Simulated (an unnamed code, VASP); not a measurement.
# Cross-check of GaAs between VASP and the unnamed code

Aim: how closely do two programs agree when they are given the same cell, functional and k mesh? The cell is taken from a series of runs on this material, whose earlier steps may have relaxed, scaled, displaced or heated it; both programs get it as it stands.

Main program and level: unnamed code; plane waves, with VASP 6.6.1 beside it; PBE.

## Step 1: The structure

It takes space group I-4m2 (No. 119, tetragonal). Conventional cell: a = 3.900 Å, b = 3.900 Å, c = 5.936 Å, α = 90.00°, β = 90.00°, γ = 90.00°. Ga has 4 As at 2.45 Å nearest. As has 4 Ga at 2.45 Å nearest. Farther neighbours are not listed.

As a file:

```xyz
2
Lattice="0.0000 2.7580 2.9679 2.7580 0.0000 2.9679 2.7580 2.7580 0.0000" Properties=species:S:1:pos:R:3 pbc="T T T"
Ga    0.0000    0.0000    0.0000
As    4.1370    4.1370    4.4519
```

## Step 2: VASP: zone-centre phonons, PBE

Second derivatives magnify differences that forces hide, and they need a tight electronic threshold.

Lines of VASP's logs that name or quote its potential files are left out.

The input, INCAR:

```
SYSTEM = GaAs
PREC = Accurate
ENCUT = 500
EDIFF = 1E-08
NELM = 120
ISMEAR = 0
SIGMA = 0.01
LREAL = .FALSE.
ALGO = Normal
GGA = PE
NBANDS = 15
LORBIT = 11
LWAVE = .FALSE.
LCHARG = .FALSE.
ISIF = 2
IBRION = 8
LASPH = .TRUE.
GGA_COMPAT = .FALSE.
EFERMI = MIDGAP
KPAR = 2
```

The input, POSCAR:

```
GaAs
1.0
    0.0000000000      2.7580292932      2.9679387775
    2.7580292932      0.0000000000      2.9679387775
    2.7580292932      2.7580292932      0.0000000000
Ga As
1 1
Direct
    0.0000000000      0.0000000000      0.0000000000
    0.7500000000      0.7500000000      0.7500000000
```

The input, KPOINTS:

```
Automatic mesh
0
Gamma
12 12 12
0 0 0
```

PAW data sets: Ga_d and As (PBE family, release 64).

On the command line:

```console
> mpirun -np 2 vasp_std
```

Numbers of over 12 decimals in the logs are rounded to 6 here.

What it wrote:

```text
[banner, memory and clock lines left out]
running    2 mpi-ranks, on    1 nodes
 distrk:  each k-point on    1 cores,    2 groups
 distr:  one band on    1 cores,    1 groups

 POSCAR found type information on POSCAR GaAs
 POSCAR found :  2 types and       2 ions
 LDA part: xc-table for (Slater+PW92), standard interpolation
 POSCAR, INCAR and KPOINTS ok, starting setup
 FFT: planning ... GRIDC
 FFT: planning ... GRID_SOFT
 FFT: planning ... GRID
 WAVECAR not read
 entering main loop
       N       E                     dE             d eps       ncg     rms          rms(c)
DAV:   1     0.822520422298E+02    0.82252E+02   -0.89581E+03  5025   0.161E+03
DAV:   2    -0.200350070744E+01   -0.84256E+02   -0.80454E+02  5506   0.312E+02
DAV:   3    -0.828409985160E+01   -0.62806E+01   -0.62569E+01  6080   0.684E+01
DAV:   4    -0.837869580916E+01   -0.94596E-01   -0.94579E-01  5674   0.937E+00
DAV:   5    -0.838009431521E+01   -0.13985E-02   -0.13984E-02  6437   0.102E+00    0.290E+00
DAV:   6    -0.823729457477E+01    0.14280E+00   -0.22752E-01  7547   0.847E+00    0.175E+00
DAV:   7    -0.821741273327E+01    0.19882E-01   -0.65936E-02  6401   0.195E+00    0.564E-01
DAV:   8    -0.821813680128E+01   -0.72407E-03   -0.10274E-02  6045   0.121E+00    0.108E-01
DAV:   9    -0.821852060838E+01   -0.38381E-03   -0.96341E-04  6024   0.378E-01    0.508E-02
DAV:  10    -0.821858122170E+01   -0.60613E-04   -0.70705E-05  6530   0.911E-02    0.274E-02
DAV:  11    -0.821862935113E+01   -0.48129E-04   -0.69322E-05  5646   0.652E-02    0.310E-03
DAV:  12    -0.821862965124E+01   -0.30010E-06   -0.12159E-06  6137   0.161E-02    0.137E-03
DAV:  13    -0.821862994384E+01   -0.29260E-06   -0.49731E-07  5891   0.513E-03    0.653E-04
DAV:  14    -0.821862993471E+01    0.91254E-08   -0.82754E-09  4973   0.102E-03
   1 F= -.82186299E+01 E0= -.82186299E+01  d E =-.337534-118
 Linear response reoptimize wavefunctions to high precision
DAV:   1    -0.821862997042E+01   -0.35708E-07   -0.32240E-09  5800   0.506E-04
DAV:   2    -0.821862997044E+01   -0.20009E-10   -0.72771E-11  3740   0.686E-05
 Linear response DOF=           4
 Linear response progress:
  Degree of freedom:   1/  4
       N       E                     dE             d eps       ncg     rms          rms(c)
RMM:   1    -0.164167999556E+00   -0.16417E+00    0.95669E-02 18112   0.819E+00
RMM:   2    -0.163082196093E+00    0.10858E-02   -0.26404E-02 27617   0.138E+00    0.421E-02
RMM:   3    -0.163262558168E+00   -0.18036E-03   -0.35411E-03 28793   0.415E-01    0.268E-02
RMM:   4    -0.163093958022E+00    0.16860E-03   -0.16389E-03 30543   0.184E-01    0.874E-03
RMM:   5    -0.163086431976E+00    0.75260E-05   -0.49002E-05 30229   0.459E-02    0.403E-03
RMM:   6    -0.163100382045E+00   -0.13950E-04   -0.55715E-06 29076   0.177E-02    0.524E-04
RMM:   7    -0.163099511728E+00    0.87032E-06   -0.14548E-06 30056   0.718E-03    0.316E-04
RMM:   8    -0.163102654699E+00   -0.31430E-05   -0.40446E-07 28971   0.310E-03    0.720E-05
RMM:   9    -0.163103144793E+00   -0.49009E-06   -0.75347E-08 30112   0.129E-03    0.267E-05
RMM:  10    -0.163103537889E+00   -0.39310E-06   -0.51405E-08 30072   0.591E-04    0.122E-05
RMM:  11    -0.163103535605E+00    0.22846E-08   -0.19294E-08 28522   0.266E-04    0.420E-06
 first order change of Fermi-energy  -0.68244E-05
 force on displaced ion       1 direction 1 :  -9.302  -0.000   0.000
 Linear response progress:
  Degree of freedom:   2/  4
       N       E                     dE             d eps       ncg     rms          rms(c)
RMM:   1    -0.165081866758E+00   -0.16508E+00    0.50023E-02 10646   0.783E+00
RMM:   2    -0.163706109349E+00    0.13758E-02   -0.26106E-02 16017   0.132E+00    0.419E-02
RMM:   3    -0.163788047986E+00   -0.81939E-04   -0.32338E-03 16750   0.388E-01    0.281E-02
RMM:   4    -0.163605320237E+00    0.18273E-03   -0.11589E-03 17643   0.164E-01    0.858E-03
RMM:   5    -0.163619522543E+00   -0.14202E-04   -0.51634E-05 17522   0.426E-02    0.380E-03
RMM:   6    -0.163632523660E+00   -0.13001E-04   -0.69081E-06 16855   0.164E-02    0.489E-04
RMM:   7    -0.163633254783E+00   -0.73112E-06   -0.20057E-06 17294   0.669E-03    0.289E-04
RMM:   8    -0.163635417001E+00   -0.21622E-05   -0.39635E-07 16674   0.283E-03    0.421E-05
RMM:   9    -0.163635621451E+00   -0.20445E-06   -0.37814E-07 17507   0.121E-03    0.200E-05
RMM:  10    -0.163635796513E+00   -0.17506E-06   -0.16319E-07 16913   0.541E-04    0.473E-06
RMM:  11    -0.163635734072E+00    0.62440E-07   -0.41950E-08 17311   0.250E-04    0.431E-06
RMM:  12    -0.163635775274E+00   -0.41202E-07   -0.41052E-08 17372   0.116E-04    0.287E-06
RMM:  13    -0.163635808412E+00   -0.33139E-07   -0.23557E-08 17124   0.576E-05    0.851E-07
RMM:  14    -0.163635801664E+00    0.67486E-08   -0.96770E-10 16597   0.289E-05    0.503E-07
 first order change of Fermi-energy  -0.14461E+01
 force on displaced ion       1 direction 3 :   0.000   0.000  -9.540
 Linear response progress:
  Degree of freedom:   3/  4
       N       E                     dE             d eps       ncg     rms          rms(c)
RMM:   1    -0.441319584345E-01   -0.44132E-01    0.60998E-02 32605   0.147E+00
RMM:   2    -0.433415728350E-01    0.79039E-03   -0.40633E-03 25511   0.390E-01    0.787E-02
RMM:   3    -0.433460813739E-01   -0.45085E-05   -0.32046E-04 28772   0.122E-01    0.448E-02
RMM:   4    -0.436094931481E-01   -0.26341E-03   -0.52685E-05 28891   0.549E-02    0.441E-03
RMM:   5    -0.436228922896E-01   -0.13399E-04   -0.42460E-06 29172   0.151E-02    0.230E-03
RMM:   6    -0.436124702794E-01    0.10422E-04   -0.75122E-07 28133   0.538E-03    0.603E-04
RMM:   7    -0.436110728198E-01    0.13975E-05   -0.87121E-08 29323   0.194E-03    0.160E-04
RMM:   8    -0.436106658323E-01    0.40699E-06   -0.21105E-08 28358   0.769E-04    0.471E-05
RMM:   9    -0.436105568781E-01    0.10895E-06   -0.83410E-10 28665   0.293E-04    0.724E-06
RMM:  10    -0.436104891483E-01    0.67730E-07   -0.95466E-10 28955   0.108E-04    0.412E-06
RMM:  11    -0.436104951853E-01   -0.60370E-08   -0.67857E-12 28595   0.430E-05    0.122E-06
 first order change of Fermi-energy   0.65137E-04
 force on displaced ion       2 direction 1 :  -9.340   0.000  -0.000
 Linear response progress:
  Degree of freedom:   4/  4
       N       E                     dE             d eps       ncg     rms          rms(c)
RMM:   1    -0.445249804519E-01   -0.44525E-01    0.65744E-02 18201   0.154E+00
RMM:   2    -0.437256599107E-01    0.79932E-03   -0.41887E-03 15088   0.397E-01    0.845E-02
RMM:   3    -0.438063605031E-01   -0.80701E-04   -0.31663E-04 16887   0.123E-01    0.476E-02
RMM:   4    -0.441234595687E-01   -0.31710E-03   -0.59115E-05 16938   0.564E-02    0.476E-03
RMM:   5    -0.441328009089E-01   -0.93413E-05   -0.47362E-06 17456   0.159E-02    0.250E-03
RMM:   6    -0.441177277566E-01    0.15073E-04   -0.82026E-07 16401   0.543E-03    0.719E-04
RMM:   7    -0.441182377846E-01   -0.51003E-06   -0.11078E-07 16837   0.201E-03    0.238E-04
RMM:   8    -0.441167548956E-01    0.14829E-05   -0.20166E-08 16739   0.795E-04    0.520E-05
RMM:   9    -0.441168752530E-01   -0.12036E-06   -0.28460E-09 16907   0.286E-04    0.143E-05
RMM:  10    -0.441168117824E-01    0.63471E-07   -0.65600E-10 16696   0.105E-04    0.275E-06
RMM:  11    -0.441168143938E-01   -0.26114E-08   -0.33827E-10 17203   0.405E-05    0.157E-06
 first order change of Fermi-energy   0.14469E+01
 force on displaced ion       2 direction 3 :  -0.000  -0.000  -9.568
 Linear response finished
```

Hardware: 2 MPI ranks of Intel Xeon Platinum 8488C (Sapphire Rapids), shared host.

OUTCAR, selected parts (step 2):

```text
ion  position               nearest neighbor table
   1  0.000  0.000  0.000-   2 2.45   2 2.45   2 2.45   2 2.45
   2  0.750  0.750  0.750-   1 2.45   1 2.45   1 2.45   1 2.45

  LATTYP: Found a body centered tetragonal cell.
 ALAT       =     3.9004424319
 C/A-ratio  =     1.5218472414

 Subroutine GETGRP returns: Found  8 space group operations
 (whereof  8 operations were pure point group operations)

The static configuration has the point symmetry D_2d.

 Found    163 irreducible k-points:

   k-points           NKPTS =    163   k-points in BZ     NKDIM =    163   number of bands    NBANDS=     15

   dimension x,y,z NGX =    30 NGY =   30 NGZ =   28
   dimension x,y,z NGXF=    60 NGYF=   60 NGZF=   56

   ENCUT  =  500.0 eV  36.75 Ry    6.06 a.u.   7.39  7.39  7.11*2*pi/ulx,y,z

   NELECT =      18.0000    total number of electrons

 k-points in reciprocal lattice and weights: Automatic mesh
   0.00000000  0.00000000  0.00000000       0.001
   0.08333333  0.00000000  0.00000000       0.005
   0.16666667 -0.00000000  0.00000000       0.005
   0.25000000 -0.00000000  0.00000000       0.005
   0.33333333  0.00000000  0.00000000       0.005
   0.41666667 -0.00000000  0.00000000       0.005
   0.50000000 -0.00000000  0.00000000       0.002
   0.08333333  0.08333333  0.00000000       0.001
   0.16666667  0.08333333  0.00000000       0.005
[...]
-0.33333333  0.16666667  0.50000000       0.002
  -0.25000000  0.25000000  0.50000000       0.001

 average (electrostatic) potential at core
       1 -66.3910       2 -50.3182

  Total        1.4358139      1.4358139      0.0511292      0.0000000      0.0000000      0.0000000
  in kB       50.9478740     50.9478740      1.8142491      0.0000000      0.0000000      0.0000000
  external PRESSURE =      34.5699990 kB  Pullay stress =       0.0000000 kB

  energy-cutoff  :      500.00
  volume of cell :       45.15
      direct lattice vectors                 reciprocal lattice vectors
     0.000000000  2.758029293  2.967938778    -0.181288865  0.181288865  0.168467087
     2.758029293  0.000000000  2.967938778     0.181288865 -0.181288865  0.168467087
     2.758029293  2.758029293  0.000000000     0.181288865  0.181288865 -0.168467087

 POSITION                                       TOTAL-FORCE (eV/Angst)
 -----------------------------------------------------------------------------------
      0.00000      0.00000      0.00000        -0.000000     -0.000000     -0.000000
      4.13704      4.13704      4.45191         0.000000      0.000000      0.000000
 -----------------------------------------------------------------------------------
    total drift:                                0.000003      0.000003     -0.000001

 Eigenvectors and eigenvalues of the dynamical matrix
 ----------------------------------------------------

   1 f  =    8.040515 THz    50.520048 2PiTHz  268.202725 cm-1    33.252885 meV
             X         Y         Z           dx          dy          dz
      0.000000  0.000000  0.000000     0.000000    0.000000    0.719190
      4.137044  4.137044  4.451908     0.000000    0.000000   -0.694814

   2 f  =    7.941971 THz    49.900878 2PiTHz  264.915652 cm-1    32.845340 meV
             X         Y         Z           dx          dy          dz
      0.000000  0.000000  0.000000     0.000000    0.718988    0.000000
      4.137044  4.137044  4.451908     0.000000   -0.695023    0.000000

   3 f  =    7.941971 THz    49.900878 2PiTHz  264.915652 cm-1    32.845340 meV
             X         Y         Z           dx          dy          dz
      0.000000  0.000000  0.000000     0.718988   -0.000000    0.000000
      4.137044  4.137044  4.451908    -0.695023    0.000000    0.000000

   4 f/i=    0.005936 THz     0.037294 2PiTHz    0.197988 cm-1     0.024547 meV
             X         Y         Z           dx          dy          dz
      0.000000  0.000000  0.000000     0.000000    0.000000   -0.694814
      4.137044  4.137044  4.451908     0.000000    0.000000   -0.719190

   5 f/i=    0.008173 THz     0.051351 2PiTHz    0.272616 cm-1     0.033800 meV
             X         Y         Z           dx          dy          dz
      0.000000  0.000000  0.000000     0.344049    0.603893    0.000000
      4.137044  4.137044  4.451908     0.355912    0.624716    0.000000

   6 f/i=    0.008173 THz     0.051351 2PiTHz    0.272616 cm-1     0.033800 meV
             X         Y         Z           dx          dy          dz
      0.000000  0.000000  0.000000     0.603893   -0.344049    0.000000
      4.137044  4.137044  4.451908     0.624716   -0.355912    0.000000

 ELASTIC MODULI CONTR FROM IONIC RELAXATION (kBar)
 Direction    XX          YY          ZZ          XY          YZ          ZX
 --------------------------------------------------------------------------------
 XX           0.0000      0.0000      0.0000      0.0000      0.0000      0.0000
 YY           0.0000      0.0000      0.0000      0.0000      0.0000      0.0000
 ZZ           0.0000      0.0000      0.0000      0.0000      0.0000      0.0000
 XY           0.0000      0.0000      0.0000   -208.4993      0.0000      0.0000
 YZ           0.0000      0.0000      0.0000      0.0000   -226.5379      0.0000
 ZX           0.0000      0.0000      0.0000      0.0000      0.0000   -207.3672
 --------------------------------------------------------------------------------
```

[end of part 1 of 2]

[Lines on the potential files, build, host, timing and source positions are cut from VASP's logs without a mark.]

[Logs are printed without paths, hosts, clocks, repeated set-up lines and the standing remarks that a program may print on its own settings, such as how far it seeks lower states.]

[Hosts, paths, dates, database ids (printed as entryN), source tags and the programs' standing remarks are cut or masked in the printed files.]

[VASP runs that did not converge can be left out without a line of their own.]
